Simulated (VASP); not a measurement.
# Si in VASP: further runs

The runs below take Si through single point, relaxation of cell and atoms, with PBE+D3(BJ).

Everything below comes from runs of VASP 6.6.1. Logs are shortened: lines on timing, memory, paths and dates and some standing lists are left out, and cuts for length are marked.

## (1) The cell of the first run

The typed cell holds 2 atoms: a = 3.833 Å, b = 3.833 Å, c = 3.837 Å, α = 120.04°, β = 120.04°, γ = 60.00°.

## (2) Single point, PBE+D3(BJ)

The input, INCAR:

```
PREC = Accurate
ENCUT = 520
EDIFF = 1E-6
ISMEAR = 0
SIGMA = 0.1
LREAL = False
LASPH = True
NELM = 60
ALGO = Normal
ISIF = 2
LWAVE = False
LCHARG = False
GGA = PE
IVDW = 12
NBANDS = 11
```

The input, KPOINTS:

```
Automatic mesh
0
Gamma
  8 8 6
```

The input, POSCAR:

```
Si
1.0
    3.3191769470     -1.9165131656     -0.0217876258
    3.3191769470      1.9165131656     -0.0217876258
   -2.1979461067      0.0000000000      3.1455809008
Si
2
Direct
    0.8750740409      0.8750740409      0.1250491402
    0.1249259591      0.1249259591      0.8749508598
```

Potentials or basis: VASP PAW PBE potentials, release 64 (Si).

Launch:

```
> cat potpaw_PBE.64/Si/POTCAR > POTCAR
> mpirun -np 1 vasp_std > vasp.out
```

OUTCAR:

```text
PREC = Accurate
   ENCUT = 520
   EDIFF = 1E-6
   ISMEAR = 0
   LREAL = False
   LASPH = True
   NELM = 60
   ISIF = 2
   GGA = PE
   IVDW = 12
 IVDW          = 12

 ion  position               nearest neighbor table
   1  0.875  0.875  0.125-   2 2.35   2 2.35   2 2.35   2 2.35
   2  0.125  0.125  0.875-   1 2.35   1 2.35   1 2.35   1 2.35

  Warning from LATTYP: Got some problem with cell dimensions!
  Tried to take original basis but could not verify dimensions!
  LATTYP: Found a base centered monoclinic cell.
 ALAT       =     6.6378439337
 B/A-ratio  =     0.5774505049
 C/A-ratio  =     0.5781095518
 COS(beta)  =    -0.5780244671

  Lattice vectors:

 A1 = (  -1.1212308403,   1.9165131656,  -3.1237932750)
 A2 = (  -1.1212308403,  -1.9165131656,  -3.1237932750)
 A3 = (  -2.1979461067,   0.0000000000,   3.1455809008)

Analysis of symmetry for initial positions (statically):
=====================================================================
 Subroutine PRICEL returns:
 Original cell was already a primitive cell.

 Routine SETGRP: Setting up the symmetry group for a
 base centered monoclinic supercell.

 Subroutine GETGRP returns: Found  4 space group operations
 (whereof  4 operations were pure point group operations)
 out of a pool of  4 trial point group operations.

The static configuration has the point symmetry C_2h.

Analysis of symmetry for dynamics (positions and initial velocities):
=====================================================================
 Subroutine PRICEL returns:
 Original cell was already a primitive cell.

 Routine SETGRP: Setting up the symmetry group for a
 base centered monoclinic supercell.

 Subroutine GETGRP returns: Found  4 space group operations
 (whereof  4 operations were pure point group operations)
 out of a pool of  4 trial point group operations.

The dynamic configuration has the point symmetry C_2h.

 Subroutine INISYM returns: Found  4 space group operations
 (whereof  4 operations are pure point group operations),
 and found     1 'primitive' translations

----------------------------------------------------------------------------------------

                                     Primitive cell

  volume of cell :      39.8361

  direct lattice vectors                    reciprocal lattice vectors
     3.319176947 -1.916513166 -0.021787626     0.151333870 -0.260890459  0.105743168
     3.319176947  1.916513166 -0.021787626     0.151333870  0.260890459  0.105743168
    -2.197946107  0.000000000  3.145580901     0.002096405  0.000000000  0.319371149

  length of vectors
     3.832810068  3.832810068  3.837400981     0.319605052  0.319605052  0.319378029

  position of ions in fractional coordinates (direct lattice)
     0.875074041  0.875074041  0.125049140
     0.124925959  0.124925959  0.874950860

  ion indices of the primitive-cell ions
   primitive index   ion index
                 1           1
                 2           2

----------------------------------------------------------------------------------------

 KPOINTS: Automatic mesh

Automatic generation of k-mesh.
 Grid dimensions read from file:
 generate k-points for:    8    8    6

 Generating k-lattice:

  Cartesian coordinates                     Fractional coordinates (reciprocal lattice)
     0.018916734 -0.032611307  0.013217896     0.125000000  0.000000000  0.000000000
     0.018916734  0.032611307  0.013217896     0.000000000  0.125000000  0.000000000
     0.000349401  0.000000000  0.053228525     0.000000000  0.000000000  0.166666667

  Length of vectors
     0.039950632  0.039950632  0.053229672

  Shift w.r.t. Gamma in fractional coordinates (k-lattice)
     0.000000000  0.000000000  0.000000000

 Subroutine IBZKPT returns following result:
 ===========================================

 Found    114 irreducible k-points:

 Following reciprocal coordinates:
            Coordinates               Weight
  0.000000  0.000000  0.000000      1.000000
  0.125000  0.000000  0.000000      4.000000
  0.250000  0.000000  0.000000      4.000000
  0.375000  0.000000 -0.000000      4.000000
  0.500000  0.000000  0.000000      2.000000
  0.125000  0.125000  0.000000      2.000000
[... 16 lines left out ...]
  0.125000 -0.000000  0.166667      4.000000
  0.250000  0.000000  0.166667      4.000000
 [... further k-points ...]
   k-points           NKPTS =    114   k-points in BZ     NKDIM =    114   number of bands    NBANDS=     11
   number of dos      NEDOS =    301   number of ions     NIONS =      2
   total plane-waves  NPLWV =  27000
   dimension x,y,z NGX =    30 NGY =   30 NGZ =   30
   dimension x,y,z NGXF=    60 NGYF=   60 NGZF=   60
   ions per type =               2
   NGX,Y,Z   is equivalent  to a cutoff of  13.01, 13.01, 13.00 a.u.
   NGXF,Y,Z  is equivalent  to a cutoff of  26.02, 26.02, 25.99 a.u.
 SYSTEM =  unknown system
   PREC   = accura    normal or accurate (medium, high low for compatibility)
   ISTART =      0    job   : 0-new  1-cont  2-samecut
   ICHARG =      2    charge: 1-file 2-atom 10-const
   ISPIN  =      1    spin polarized calculation?
   LNONCOLLINEAR =      F non collinear calculations
   LSORBIT =      F    spin-orbit coupling
   LASPH  =      T    aspherical Exc in radial PAW
   ENCUT  =  520.0 eV  38.22 Ry    6.18 a.u.   7.13  7.13  7.14*2*pi/ulx,y,z
   NELM   =     60;   NELMIN=  2; NELMDL= -5     # of ELM steps
   EDIFF  = 0.1E-05   stopping-criterion for ELM
   LREAL  =      F    real-space projection
   EDIFFG = 0.1E-04   stopping-criterion for IOM
   NSW    =      0    number of steps for IOM
   IBRION =     -1    ionic relax: 0-MD 1-quasi-New 2-CG
   NFREE  =      0    steps in history (QN), initial steepest desc. (CG)
   ISIF   =      2    stress and relaxation
   ISYM   =      2    0-nonsym 1-usesym 2-fastsym
   POTIM  = 0.5000    time-step for ionic-motion
   TEBEG  =    0.0;   TEEND  =   0.0 temperature during run
   PSTRESS=    0.0 pullay stress
   NELECT =       8.0000    total number of electrons
   NUPDOWN=      -1.0000    fix difference up-down
   EMIN   =  10.00;   EMAX   =-10.00  energy-range for DOS
   EFERMI =   0.00;   METHOD = LEGACY
   ISMEAR =     0;   SIGMA  =   0.10  broadening in eV -4-tet -1-fermi 0-gaus
   EFERMI_NEDOS =   21; number of points for ismear=-14 and -15
   IALGO  =     38    algorithm
   IMIX   =      4    mixing-type and parameters
     AMIX     =   0.40;   BMIX     =  1.00
     AMIX_MAG =   1.60;   BMIX_MAG =  1.00
  volume/ion in A,a.u.               =      19.92       134.41
  Fermi-wavevector in a.u.,A,eV,Ry     =   0.958692  1.811666 12.504996  0.919091
  Thomas-Fermi vector in A             =   2.087822
   LORBIT       =      0    0 simple, 1 ext, 2 COOP (PROOUT), +10 PAW based schemes
   GGA     = PE    functional components
   LHFCALC =     F    Hartree Fock is set to
   AEXX    =    0.0000 exact exchange contribution
   IVDW    =    12    specifies the selected vdW correction
   LEPSILON=     F    determine dielectric tensor
   LRPA    =     F    only Hartree local field effects (RPA)
 non-spin polarized calculation
 Gauss-broadening in eV      SIGMA  =   0.10
  energy-cutoff  :      520.00
  volume of cell :       39.84
 maximum number of plane-waves:      1090
 NGX is ok and might be reduce to    30
   NGX = 15   NGY = 15   NGZ = 15

 number of electron       8.0000000 magnetization

 Free energy of the ion-electron system (eV)
  ---------------------------------------------------
  ext. energy  EPLUGINS =         0.00000000
  ---------------------------------------------------
  free energy    TOTEN  =       -10.83571711 eV

  energy without entropy =      -10.83571702  energy(sigma->0) =      -10.83571707

 E-fermi :   6.1832     XC(G=0):  -9.4282

 val. band max:        5.8860691870   @ k =   0.0000   0.0000   0.0000
 cond. band min:       6.4789476115   @ k =   0.3750   0.3750   0.0000
 fundamental gap:      0.5928784245
 Fermi energy:         6.1831641628

 k-point     1 :       0.0000    0.0000    0.0000
  band No.  band energies     occupation
      1      -6.1133      2.00000
      2       5.8712      1.99999
      3       5.8823      1.99998
      4       5.8861      1.99997
      5       8.4424      0.00000
      6       8.4435      0.00000
      7       8.4548      0.00000
      8       9.3133      0.00000
      9      13.5895      0.00000
     10      13.6136      0.00000
     11      13.8597      0.00000

 k-point     2 :       0.1250    0.0000    0.0000
  band No.  band energies     occupation
      1      -5.9081      2.00000
      2       4.2859      2.00000
      3       5.5806      2.00000
      4       5.5946      2.00000
      5       8.3953      0.00000
      6       8.8690      0.00000
      7       8.8747      0.00000
      8      10.6480      0.00000
      9      13.1062      0.00000
     10      13.1277      0.00000
     11      14.6509      0.00000

 k-point     3 :       0.2500    0.0000    0.0000
  band No.  band energies     occupation
      1      -5.3091      2.00000
      2       1.9500      2.00000
      3       5.1076      2.00000
      4       5.1227      2.00000
      5       7.9237      0.00000
      6       9.3845      0.00000
      7       9.3943      0.00000
      8      12.8484      0.00000
      9      13.0685      0.00000
     10      13.0823      0.00000
     11      14.8912      0.00000

 k-point     4 :       0.3750    0.0000   -0.0000
  band No.  band energies     occupation
      1      -4.4096      2.00000
      2      -0.0796      2.00000
      3       4.7793      2.00000
      4       4.7954      2.00000
      5       7.5600      0.00000
      6       9.3212      0.00000
      7       9.3354      0.00000
      8      13.7714      0.00000
      9      14.4698      0.00000
     10      14.4754      0.00000
     11      15.6197      0.00000

 k-point     5 :       0.5000    0.0000    0.0000
  band No.  band energies     occupation
      1      -3.7660      2.00000
      2      -1.1091      2.00000
      3       4.6670      2.00000
      4       4.6835      2.00000
      5       7.4319      0.00000
      6       9.2071      0.00000
      7       9.2222      0.00000
      8      13.6109      0.00000
      9      16.4428      0.00000
     10      16.4458      0.00000
     11      17.2828      0.00000
[... 211 lines left out ...]
 k-point    21 :       0.5000    0.5000    0.0000
  band No.  band energies     occupation
      1      -1.9466      2.00000
      2      -1.9430      2.00000
      3       3.0029      2.00000
      4       3.0179      2.00000
      5       6.5638      0.00000
      6       6.5811      0.00000
      7      16.0344      0.00000
      8      16.0427      0.00000
      9      16.8721      0.00000
     10      16.8724      0.00000
     11      18.4165      0.00000

 k-point    22 :       0.0000    0.0000    0.1667
  band No.  band energies     occupation
      1      -5.7508      2.00000
      2       3.4936      2.00000
      3       5.4295      2.00000
      4       5.4306      2.00000
      5       8.2539      0.00000
      6       9.0933      0.00000
      7       9.1023      0.00000
      8      11.3807      0.00000
      9      12.9604      0.00000
     10      12.9709      0.00000
     11      14.9903      0.00000

 k-point    23 :       0.1250   -0.0000    0.1667
  band No.  band energies     occupation
      1      -5.3710      2.00000
      2       2.5948      2.00000
      3       3.9191      2.00000
      4       5.4540      2.00000
      5       8.8873      0.00000
      6       9.2134      0.00000
      7       9.5070      0.00000
      8      11.6048      0.00000
      9      12.0974      0.00000
     10      14.5189      0.00000
     11      15.9764      0.00000

 k-point    24 :       0.2500    0.0000    0.1667
  band No.  band energies     occupation
      1      -4.6239      2.00000
      2       1.0157      2.00000
      3       2.9603      2.00000
      4       4.9508      2.00000
      5       8.6783      0.00000
      6       9.8878      0.00000
      7      10.0600      0.00000
      8      12.0395      0.00000
      9      12.2335      0.00000
     10      16.1991      0.00000
     11      17.0262      0.00000

 [... further k-points ...]

------------------------ aborting loop because EDIFF is reached ----------------------------------------

 Edisp (eV)   -0.63152

 E8    (eV) :    -0.2619

  FORCE on cell =-STRESS in cart. coord.  units (eV):
  Direction    XX          YY          ZZ          XY          YZ          ZX
  --------------------------------------------------------------------------------------
  -------------------------------------------------------------------------------------
  Total      -0.01237    -0.01191    -0.02152     0.00000     0.00000     0.00013
  in kB      -0.49732    -0.47884    -0.86544     0.00000     0.00000     0.00525
  external pressure =       -0.61 kB  Pullay stress =        0.00 kB

 VOLUME and BASIS-vectors are now :
 -----------------------------------------------------------------------------
  energy-cutoff  :      520.00
  volume of cell :       39.84
      direct lattice vectors                 reciprocal lattice vectors
     3.319176947 -1.916513166 -0.021787626     0.151333870 -0.260890459  0.105743168
     3.319176947  1.916513166 -0.021787626     0.151333870  0.260890459  0.105743168
    -2.197946107  0.000000000  3.145580901     0.002096405  0.000000000  0.319371149

 POSITION                                       TOTAL-FORCE (eV/Angst)
 -----------------------------------------------------------------------------------
      5.53420      0.00000      0.35522        -0.000155      0.000000      0.000891
     -1.09379      0.00000      2.74679         0.000155      0.000000     -0.000891
 -----------------------------------------------------------------------------------
    total drift:                                0.000000      0.000000     -0.000000

  FREE ENERGIE OF THE ION-ELECTRON SYSTEM (eV)
  ---------------------------------------------------
  free  energy   TOTEN  =       -11.4672411928 eV

  energy  without entropy=      -11.4672410985  energy(sigma->0) =      -11.46724115
```

Wall time 58 s (1 thread of Intel Xeon Platinum 8175M at 2.50GHz (Skylake/Cascade Lake), shared host); peak memory 0.19 GiB.

What came out:

| Item | Value |
| --- | --- |
| Free energy | -11.4672 eV |
| Pressure | -0.1 GPa |
| Band gap on the k mesh | 0.59 eV, indirect (least direct gap 2.56 eV) |
| Dispersion energy per atom | -0.316 eV |

A k mesh can miss the band edges. PBE gaps usually lie below the measured ones, often by a third to a half.

## (3) Relaxation of cell and atoms, PBE+D3(BJ)

The input, INCAR:

```
PREC     = Accurate       # precision mode
ENCUT    = 600            # plane-wave cutoff, eV
EDIFF    = 1E-7           # SCF threshold, eV
ISMEAR   = 0              # smearing method
SIGMA    = 0.02           # smearing width, eV
LREAL    = False          # projectors in reciprocal space
LASPH    = True           # aspherical terms in the spheres
NELM     = 60             # most SCF steps
ALGO     = Normal         # electronic algorithm
ISIF     = 3              # what is computed and relaxed
LWAVE    = False          # write WAVECAR
LCHARG   = False          # write CHGCAR
GGA      = PE             # functional
IVDW     = 12             # dispersion correction
IBRION   = 2              # ionic algorithm
NSW      = 80             # ionic steps
EDIFFG   = -0.01          # ionic threshold
```

The input, KPOINTS:

```
regular mesh
0
Gamma
  12 12 12
```

POSCAR is that of step 2.

Potentials or basis: VASP PAW PBE potentials, release 64 (Si).

Launch:

```
> cat potpaw_PBE.64/Si/POTCAR > POTCAR
> mpirun -np 1 vasp_std > vasp.out
```

It took 96 s on 1 thread of Intel Xeon 6975P-C (Granite Rapids), shared host; peak memory 0.3 GiB.

It converged, with:

- Free energy: -11.4736 eV
- Relaxed volume: 19.90 Å³/atom
- Relaxed cell: a = 3.832 Å, b = 3.832 Å, c = 3.834 Å, α = 120.02°, β = 120.02°, γ = 60.01°
- Space group after relaxing (to 0.05 Å): Fd-3m (No. 227)
- Energy gained by relaxing: 0.0 meV/atom
- Ionic steps: 3
- Pressure after relaxing: 0.0 GPa
- Largest force after relaxing: 0.009 eV/Å
- Band gap on the k mesh: 0.55 eV, indirect (least direct gap 2.56 eV)
- Dispersion energy per atom: -0.316 eV

Forces in eV/Å, atoms in the order of the input:
```
Si  -0.007  0.000 -0.005
Si   0.007  0.000  0.005
```

Final structure:
```yaml
crystal:
  lattice:
    - [3.31818, -1.91628, -0.02009]
    - [3.31818, 1.91628, -0.02009]
    - [-2.19570, 0.00000, 3.14248]
  atoms:
    - { symbol: Si, position: [0.87508, 0.87508, 0.12507] }
    - { symbol: Si, position: [0.12492, 0.12492, 0.87493] }
```

Levels at points of the mesh, in eV from the valence-band top:
```
           k point  band 2  band 3  band 4  band 5  band 6  band 7
(0.00, 0.00, 0.00)   -0.01    0.00    0.00    2.56    2.57    2.57
(0.50, 0.00, 0.00)   -7.00   -1.21   -1.20    1.56    3.33    3.33
(0.50, 0.50, 0.00)   -7.83   -2.87   -2.87    0.69    0.70   10.16
(0.00, 0.00, 0.50)   -7.00   -1.21   -1.20    1.56    3.33    3.34
(0.50, 0.00, 0.50)   -7.84   -2.87   -2.87    0.70    0.70   10.17
(0.50, 0.50, 0.50)   -7.00   -1.21   -1.20    1.56    3.33    3.34
```

A k mesh can miss the band edges. PBE gaps usually lie below the measured ones, often by a third to a half.

## (4) Single point, PBE+D3(BJ)

The input, INCAR:

```
  ALGO = Normal
  EDIFF = 1E-7
  ENCUT = 520
  GGA = PE
  ISIF = 2
  ISMEAR = 0
  IVDW = 12
  LASPH = True
  LCHARG = False
  LREAL = False
  LWAVE = False
  NBANDS = 21
  NELM = 60
  PREC = Accurate
  SIGMA = 0.01
```

The input, KPOINTS:

```
k-points
0
Gamma
  12 8 8
```

The input, POSCAR:

```
Si
1.0
    2.1950119205      0.0000000000     -3.1419082324
   -3.3200379563     -5.7504456475      0.0180644489
   -3.3200379563      5.7504456475      0.0180644489
Si
6
Direct
    0.8750473840      0.4583883921      0.7917217255
    0.8750473840      0.7917217255      0.4583883921
    0.8750473840      0.1250550588      0.1250550588
    0.1249526160      0.2082782745      0.5416116079
    0.1249526160      0.5416116079      0.2082782745
    0.1249526160      0.8749449412      0.8749449412
```

Launch:

```
> cat potpaw_PBE.64/Si/POTCAR > POTCAR
> mpirun -np 1 vasp_std > vasp.out
```

Run time: 4.6 min. Hardware: 1 thread of Intel Xeon 6975P-C (Granite Rapids), shared host; peak memory 0.52 GiB.

Results (log left out):

```yaml
Free_energy: -34.4206 eV
Pressure: -0.1 GPa
Largest_force: 0.006 eV/Å
Band_gap_on_the_k_mesh: 0.61 eV
Dispersion_energy_per_atom: -0.316 eV
```

Forces on the atoms (eV/Å):
```
Si   0.005  0.000  0.003
Si   0.005  0.000  0.003
Si   0.005  0.000  0.003
Si  -0.005  0.000 -0.003
Si  -0.005  0.000 -0.003
Si  -0.005  0.000 -0.003
```

Levels at points of the mesh, in eV from the valence-band top:
| k point | band 9 | band 10 | band 11 | band 12 | band 13 | band 14 | band 15 | band 16 |
| --- | --- | --- | --- | --- | --- | --- | --- | --- |
| (0.00, 0.00, 0.00) | -2.12 | -0.01 | -0.01 | 0.00 | 1.56 | 1.56 | 2.56 | 2.56 |
| (0.50, 0.00, 0.00) | -2.78 | -2.78 | -1.21 | -1.21 | 1.55 | 3.33 | 3.34 | 3.35 |
| (0.00, 0.50, 0.00) | -1.75 | -1.75 | -1.21 | -1.20 | 1.56 | 1.96 | 1.96 | 3.33 |
| (0.50, 0.50, 0.00) | -2.87 | -2.87 | -2.31 | -2.31 | 0.70 | 0.70 | 2.85 | 2.85 |
| (0.00, 0.50, 0.50) | -2.43 | -2.43 | -0.57 | -0.57 | 0.70 | 0.70 | 3.06 | 3.06 |
| (0.50, 0.50, 0.50) | -2.78 | -2.78 | -1.21 | -1.21 | 1.55 | 3.33 | 3.34 | 3.35 |

A k mesh can miss the band edges. A hybrid or GW would open this gap; PBE tends to underestimate it.

## (5) Overview

```csv
task,cell,k mesh,cutoff (eV),smearing,gap on the mesh (eV),pressure (GPa),largest force (eV/Å)
single point,"a = 3.833, b = 3.833, c = 3.837 Å, angles 120.0, 120.0, 60.0°, 2 atoms",8 × 8 × 6,520,gaussian 0.1 eV,0.59,-0.1,-
relaxation of cell and atoms,"relaxed from a = 3.833, b = 3.833, c = 3.837 Å, angles 120.0, 120.0, 60.0°, 2 atoms",12 × 12 × 12,600,gaussian 0.02 eV,0.55,0.0,0.01
single point,"a = 3.833, b = 6.640, c = 6.640 Å, angles 120.0, 106.8, 106.8°, 6 atoms",12 × 8 × 8,520,gaussian 0.01 eV,0.61,-0.1,0.01
```

Alike in all rows: level PBE+D3(BJ); potentials or basis VASP PAW PBE potentials, release 64 (Si); no spin polarisation.

Total energies depend on the potentials used, so only differences within one code and one set of settings carry meaning.
